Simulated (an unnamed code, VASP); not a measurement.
## SrTiO3 (Tausonite) in two plane-wave programs

Aim: how closely do two programs agree when they are given the same cell, functional and k mesh? The cell is taken from a series of runs on this material, whose earlier steps may have relaxed, scaled, displaced or heated it; both programs get it as it stands.

Program: the unnamed code. Level of theory: plane waves, with VASP 6.6.1 beside it; HSE06. Results are calculated unless marked as measured.

## 1. Starting point

The structure is cubic, space group Pm-3m (No. 221). Conventional cell: a = 3.944 Å, b = 3.944 Å, c = 3.944 Å, α = 90.00°, β = 90.00°, γ = 90.00°. Sr has 12 O at 2.79 Å nearest. Nearest to Ti lie 6 O at 1.97 Å. Nearest to O lie 2 Ti at 1.97 Å and 4 Sr at 2.79 Å. Farther neighbours and most contacts between anions are not listed.

## 2. The unnamed code: single point, HSE06

The unnamed code runs on its PAW soft_1 files.

With cell and atoms fixed, the geometry can't cause a difference; cores, projectors, grids and the points listed under the comparison can.

File input.yaml:

```yaml
crystal:
  lattice:
    - [3.9443328, 0.0, 0.0]
    - [0.0, 3.9443328, 0.0]
    - [0.0, 0.0, 3.9443328]
  atoms:
    - { symbol: Sr, position: [0.5, 0.5, 0.5] }
    - { symbol: Ti, position: [0.0, 0.0, 0.0] }
    - { symbol: O, position: [0.5, 0.0, 0.0] }
    - { symbol: O, position: [0.0, 0.5, 0.0] }
    - { symbol: O, position: [0.0, 0.0, 0.5] }
kpoints:
  mp_grid: { grid: [4, 4, 4] }
  band_path:
    path: [[0.0, 0.0, 0.0], [0.0, 0.5, 0.0], [0.5, 0.5, 0.0], [0.5, 0.5, 0.5]]
    npoints: 1
hamiltonian:
  xc: hse06
  pseudopotentials: { kind: paw, paw: { folder: soft_1 } }
scf:
  occupations: { method: fixed }
  n_extra_bands: 5
output:
  eigenvalues: true
```

Run with:

```bash
$ dft run input.yaml --threads 2 --pin off --max-ram 73728MiB --backend cuda --events-out ev --progress --plain --runs-dir out --devices 1 --max-vram 13GiB
```

Numbers of over 12 decimals in the logs are rounded to 6 here.

What it wrote:

```text
scf.n_extra_bands = 5 over 20 filled bands (N_el = 40.0): the run solves 25 bands
GPUs: using 1 of 1 available (devices: 1).
Engine: dft, x86_64-unknown-linux-gnu
Pseudopotentials: kind: paw
Pseudopotential: Sr, paw, valence charge 10, recommended cutoff 420 eV (normal), soft_1/Sr.paw
Pseudopotential: Ti, paw, valence charge 12, recommended cutoff 420 eV (normal), soft_1/Ti.paw
Pseudopotential: O, paw, valence charge 6, recommended cutoff 420 eV (normal), soft_1/O.paw
Functional definition: HSE06
  parameter a = 0.25
  parameter omega = 0.11/bohr
  exchange = pbe_x - a*pbe_x_sr(omega) + a*exact_x_sr(omega)
  correlation = pbe_c
davidson cushion auto → on  (no smearing: the cushion is to keep the highest requested band from converging to the state above it; pin scf.eigensolver.cushion to override)
device memory: the entry about to start is reckoned to put 0.6 GiB on a device that reports 48.6 GiB free (of which the cap on the GPU budget leaves the run 13.0 GiB)
GPU FFT provider: cuFFT
GPU libraries: cuBLAS 13.8.2, cuFFT 12.4.0, cuSOLVER 12.3.4
Crystal: 5 atoms, lattice volume = 61.365 Å³
Basis set: ecut = 420 eV, 1213 PW (Γ)
Bands: 25, of which v1, the nominal top of the filled ones, is band 20 counted from 1 (19 counted from 0)
Symmetry: 48 space group operations
Space group: Pm-3m (ITA 221), of the structure as read, at distance tolerance 3.9e-5 Å
k-points: 10 of 64
Non-local potential: Sr, projectors of the file, l = 0: 3, l = 1: 2, l = 2: 2
Non-local potential: Ti, projectors of the file, l = 0: 3, l = 1: 2, l = 2: 3, l = 3: 1
Non-local potential: O, projectors of the file, l = 0: 2, l = 1: 2, l = 2: 1
PAW form: soft (Blöchl's): semilocal exchange-correlation on the pseudo side does not see the compensation charge
PAW frozen core: Sr, regenerated for the run's functional, and the local potential with it (the file was generated under x = pbe(κ = 0.804, μ = 0.219515), c = pbe(β = 0.066725))
PAW frozen core: Ti, regenerated for the run's functional, and the local potential with it (the file was generated under x = pbe(κ = 0.804, μ = 0.219515), c = pbe(β = 0.066725))
PAW frozen core: O, regenerated for the run's functional, and the local potential with it (the file was generated under x = pbe(κ = 0.804, μ = 0.219515), c = pbe(β = 0.066725))
PAW one-centre angular grid: Sr, 110 points (default); XC on 64 Gauss nodes
PAW one-centre angular grid: Ti, 590 points (default); XC on 64 Gauss nodes
PAW one-centre angular grid: O, 110 points (default); XC on 96 Gauss nodes
Initial density: superposition of atomic densities (chi_scale 0.1, normalization cell, long waves kept (reshape's long-wave potential 0.00 eV rms))
Initial wavefunctions: pseudopotential atomic-orbital guess
GPU buffer pool allocated for 19683 grid points (all kernels)
GPU transforms: local potential and band sums: pruned to the plane-wave sphere, on 27×27×27
Functional: x = pbe(κ = 0.804, μ = 0.219515), c = pbe(β = 0.066725), warm-up for x = pbe(κ = 0.804, μ = 0.219515) + 0.25 (exact − pbe) at short range (hse, ω = 0.207870 Å⁻¹), c = pbe(β = 0.066725); HSE06 as pw.x's `hse` composes it (authors' and Libxc's form: `xc: wpbeh`)
SCF iter   1: F=—  HF=-7754.365176 eV  |F-HF|=—  |Δ(HF+E_count)|=         —  Δρ=4.61e-2  dr2=1.21e0  ethr=1.00e-1  ⟨swp⟩=4.2  Hψ=723  notcnv=0
preconditioner: auto → none  [insulator: Δε(μ)=2.189 eV  Ē_g=12.809 eV  n_scr=18 (ndim 8)  ℏωp=26.0 eV  f_vac=0.000]
SCF iter   2: F=—  HF=-7754.520420 eV  |F-HF|=—  |Δ(HF+E_count)|=   1.55e-1  Δρ=3.46e-2  dr2=6.10e-1  ethr=3.04e-3  ⟨swp⟩=5.0  Hψ=790  notcnv=0  defer=1
SCF iter   3: F=—  HF=-7754.582935 eV  |F-HF|=—  |Δ(HF+E_count)|=   6.25e-2  Δρ=3.07e-2  dr2=6.60e-1  ethr=1.52e-3  ⟨swp⟩=4.6  Hψ=716  notcnv=0  defer=2
iter 4 solved again at ethr=4.19e-5 eV; its pass at ethr=1.52e-3 eV (dr2=1.68e-2 eV) is discarded
SCF iter   4: F=—  HF=-7754.497855 eV  |F-HF|=—  |Δ(HF+E_count)|=   8.51e-2  Δρ=5.90e-3  dr2=1.46e-2  ethr=4.19e-5  ⟨swp⟩=3.6  Hψ=1247  notcnv=0  defer=1
eigensolver tolerance schedule: the retry pair's looser diagonalisation over-reported the residual by 0.15 of it (diagonalisation noise at 0.16 of the residual, at the tolerance the schedule requests for it); recorded, not acted on — ethr = c·dr2/N_el stays at c = 1.0e-1
SCF iter   5: F=—  HF=-7754.502118 eV  |F-HF|=—  |Δ(HF+E_count)|=   4.26e-3  Δρ=1.85e-3  dr2=1.27e-3  ethr=3.64e-5  ⟨swp⟩=3.3  Hψ=647  notcnv=0
SCF iter   6: F=-7754.502648 eV  HF=-7754.502648 eV  |F-HF|=3.66e-7  |Δ(HF+E_count)|=   5.30e-4  Δρ=2.49e-4  dr2=2.23e-5  ethr=3.16e-6  ⟨swp⟩=3.1  Hψ=675  notcnv=0
SCF 1 stopped early in 6 iterations: F = -7754.502648 eV  dr2 = 2.23e-5
  greatest PAW one-centre occupation: 0.999 electrons in one spin orbital (limit 2), on the Ti atom at site 1 (counted from 0), in its partial waves of l = 0
device memory: the entry about to start is reckoned to put 1.2 GiB on a device that reports 47.5 GiB free (of which the cap on the GPU budget leaves the run 13.0 GiB)
GPU FFT provider: cuFFT
GPU libraries: cuBLAS 13.8.2, cuFFT 12.4.0, cuSOLVER 12.3.4
Initial density: handed on by an earlier stage of this run
Initial wavefunctions: those handed on with the density
GPU buffer pool allocated for 19683 grid points (all kernels)
GPU transforms: local potential and band sums: pruned to the plane-wave sphere, on 27×27×27
Functional: x = pbe(κ = 0.804, μ = 0.219515) + 0.25 (exact − pbe) at short range (hse, ω = 0.207870 Å⁻¹), c = pbe(β = 0.066725); HSE06 as pw.x's `hse` composes it (authors' and Libxc's form: `xc: wpbeh`)
Exchange kernel: α = 0.2500, screened, ω = 0.2079 Å⁻¹, Wigner–Seitz truncation, v(0) = 1033.4862 eV·Å³, q-mesh 4×4×4, nearest image of the exchange supercell L = 15.78 Å, pair-density grid 20×20×20, without the augmentation charges, whose exchange is taken in its separable form by FFT convolution over the k-point mesh (sized by the pseudopotential files, 27×27×27 at the most), smooth part of the exact exchange by density-matrix convolution in up to 2.13 GiB of GPU memory as planned if the GPU has room (build and FFT work areas not counted)
Frozen-core exchange: fock
SCF iter   1: F=—  HF=-7756.323553 eV  |F-HF|=—  |Δ(HF+E_count)|=         —  Δρ=2.81e-2  dr2=7.26e-1  ethr=5.58e-7  ⟨swp⟩=8.5  Hψ=1481  notcnv=0
preconditioner: auto → none  [insulator: Δε(μ)=4.094 eV  Ē_g=14.952 eV  n_scr=18 (ndim 8)  ℏωp=26.0 eV  f_vac=0.000]
SCF iter   2: F=—  HF=-7756.202467 eV  |F-HF|=—  |Δ(HF+E_count)|=   1.21e-1  Δρ=2.36e-2  dr2=4.00e-1  ethr=5.58e-7  ⟨swp⟩=8.0  Hψ=1392  notcnv=0  defer=5
SCF iter   3: F=—  HF=-7756.141318 eV  |F-HF|=—  |Δ(HF+E_count)|=   6.11e-2  Δρ=8.23e-3  dr2=4.24e-2  ethr=5.58e-7  ⟨swp⟩=6.7  Hψ=1166  notcnv=0
[...]
SCF iter   5: F=—  HF=-7756.157754 eV  |F-HF|=—  |Δ(HF+E_count)|=   4.71e-4  Δρ=1.05e-3  dr2=8.85e-4  ethr=5.58e-7  ⟨swp⟩=3.2  Hψ=749  notcnv=0
SCF iter   6: F=—  HF=-7756.160680 eV  |F-HF|=—  |Δ(HF+E_count)|=   2.93e-3  Δρ=1.47e-3  dr2=1.60e-3  ethr=5.58e-7  ⟨swp⟩=4.4  Hψ=873  notcnv=0
SCF iter   7: F=—  HF=-7756.160319 eV  |F-HF|=—  |Δ(HF+E_count)|=   3.62e-4  Δρ=1.99e-4  dr2=4.70e-5  ethr=5.58e-7  ⟨swp⟩=4.2  Hψ=798  notcnv=0
SCF iter   8: F=—  HF=-7756.160389 eV  |F-HF|=—  |Δ(HF+E_count)|=   7.02e-5  Δρ=3.07e-4  dr2=5.99e-5  ethr=7.37e-8  ⟨swp⟩=3.2  Hψ=657  notcnv=0
SCF iter   9: F=-7756.160375 eV  HF=-7756.160375 eV  |F-HF|=7.27e-7  |Δ(HF+E_count)|=   1.36e-5  Δρ=3.20e-5  dr2=3.50e-6  ethr=7.37e-8  ⟨swp⟩=3.0  Hψ=674  notcnv=0
SCF 2 stopped early in 9 iterations: F = -7756.160375 eV  dr2 = 3.50e-6
hybrid outer 1: dexx = +2.990e-2 eV, tail = 7.90e-5 eV
GPU FFT provider: cuFFT
GPU libraries: cuBLAS 13.8.2, cuFFT 12.4.0, cuSOLVER 12.3.4
GPU buffer pool allocated for 19683 grid points (all kernels)
GPU transforms: local potential and band sums: pruned to the plane-wave sphere, on 27×27×27
Exchange kernel: α = 0.2500, screened, ω = 0.2079 Å⁻¹, Wigner–Seitz truncation, v(0) = 1033.4862 eV·Å³, q-mesh 4×4×4, nearest image of the exchange supercell L = 15.78 Å, pair-density grid 20×20×20, without the augmentation charges, whose exchange is taken in its separable form by FFT convolution over the k-point mesh (sized by the pseudopotential files, 27×27×27 at the most), smooth part of the exact exchange by density-matrix convolution in up to 2.13 GiB of GPU memory as planned if the GPU has room (build and FFT work areas not counted)
Frozen-core exchange: fock
SCF iter   1: F=—  HF=-7756.159586 eV  |F-HF|=—  |Δ(HF+E_count)|=         —  Δρ=6.71e-5  dr2=1.41e-6  ethr=9.88e-7  ⟨swp⟩=3.0  Hψ=610  notcnv=0
preconditioner: auto → none  [insulator: Δε(μ)=3.252 eV  Ē_g=14.192 eV  n_scr=18 (ndim 8)  ℏωp=26.0 eV  f_vac=0.002]
SCF iter   2: F=—  HF=-7756.159587 eV  |F-HF|=—  |Δ(HF+E_count)|=   8.01e-7  Δρ=3.02e-5  dr2=4.01e-7  ethr=2.57e-9  ⟨swp⟩=4.4  Hψ=898  notcnv=0
SCF iter   3: F=—  HF=-7756.159590 eV  |F-HF|=—  |Δ(HF+E_count)|=   2.71e-6  Δρ=1.98e-5  dr2=1.68e-7  ethr=3.24e-10  ⟨swp⟩=4.8  Hψ=904  notcnv=0  defer=1
iter 4 solved again at ethr=5.18e-12 eV; its pass at ethr=3.24e-10 eV (dr2=2.07e-9 eV) is discarded
SCF iter   4: F=-7756.159590 eV  HF=-7756.159590 eV  |F-HF|=9.39e-10  |Δ(HF+E_count)|=   4.26e-8  Δρ=3.58e-6  dr2=1.21e-8  ethr=5.18e-12  ⟨swp⟩=4.1  Hψ=1353  notcnv=0
SCF 3 converged in 4 iterations: F = -7756.159590 eV  dr2 = 1.21e-8
hybrid outer 2: dexx = +2.529e-6 eV, tail = 6.44e-8 eV, Δε = 2.47e-3 eV (about 7.10e-5 eV left of the loop's levels)
device memory: the entry about to start is reckoned to put 0.4 GiB on a device that reports 48.5 GiB free (of which the cap on the GPU budget leaves the run 13.0 GiB)
NSCF: frozen V_eff on 4 k-points
hybrid SCF converged: 2 outer / 13 inner (+6 warm-up), last move |dexx| = 2.53e-6 eV, tail = 6.44e-8 eV
Stability not checked: this state was not tested for a lower state beside it, because the functional holds exact exchange (a hybrid, or Hartree-Fock), whose exchange loop this test does not read (fock_operator; see scf.lower_state_search)
Free energy (F): -7756.159590 eV
Frozen-core exchange: fock
Harris-Foulkes:  -7756.159590 eV  (|F-HF|=9.39e-10)
Internal energy: -7756.159590 eV  (E = F + TS)
E sigma→0 (E₀):  -7756.159590 eV
Fermi energy:    8.533218 eV
--- Per-component energies (eV) ---
  E_band       = -309.168489
  E_kinetic    = 1020.459799
  E_local      = -2480.041184  (includes V_loc(G=0)·N_el)
  E_nonlocal   = 438.936271
  E_hartree    = 855.587844
  E_xc         = -408.408696
  E_vxc        = -461.846813  (∫ρ·V_xc dr)
  E_exx        = -121.433323  (= α·E_x^exact, valence–valence)
  E_paw        = -4198.168325  (= ΣΔE_a)
  E_vpaw       = -294.987178  (= ΣTr[D̂ρ^β])
  E_aug_tail   = 0.002200  (compensation charges beyond the density's cutoff)
  E_ewald      = -2862.470238
  E_core_change = -0.623936  (= ΣΔE_core)
  E_smearing   = -0.000000  (= −TS)
  E_closure    = 0.000000  (closes the sum)
  Σ components = -7756.159590   (vs F -7756.159590, Δ=0.00e0)
--- Band table (eV; the first three rows and the last of 10) ---
  k-point 0: bands = [... 16 lower, 7.3241, 8.1510, 8.1510, 8.1510, 11.7851, 11.7851, 11.7851, 14.0397, ... 1 higher]
  k-point 1: bands = [... 16 lower, 6.7939, 6.9162, 7.8987, 7.8987, 11.8676, 12.8554, 12.8554, 14.0471, ... 1 higher]
  k-point 2: bands = [... 16 lower, 6.1116, 6.5583, 7.7500, 7.7500, 11.9541, 13.7910, 13.7910, 14.0526, ... 1 higher]
  k-point 9: bands = [... 16 lower, 4.5986, 8.5332, 8.5332, 8.5332, 14.5711, 14.5711, 14.5711, 17.0909, ... 1 higher]
```

Run time: 7.8 s. Hardware: 1 × NVIDIA H100 80GB HBM3 (shared by up to 6 runs) with 2 threads of AMD EPYC 7R13 (Zen 3), shared host; peak memory 1.1 GiB.

(Part 1 of 2 ends here.)

[Lines on the potential files, build, host, timing and source positions are cut from VASP's logs without a mark.]

[Logs are printed without paths, hosts, clocks, repeated set-up lines and the standing remarks that a program may print on its own settings, such as how far it seeks lower states.]

[Hosts, paths, dates, database ids (printed as entryN), source tags and the programs' standing remarks are cut or masked in the printed files.]

[VASP runs that did not converge can be left out without a line of their own.]
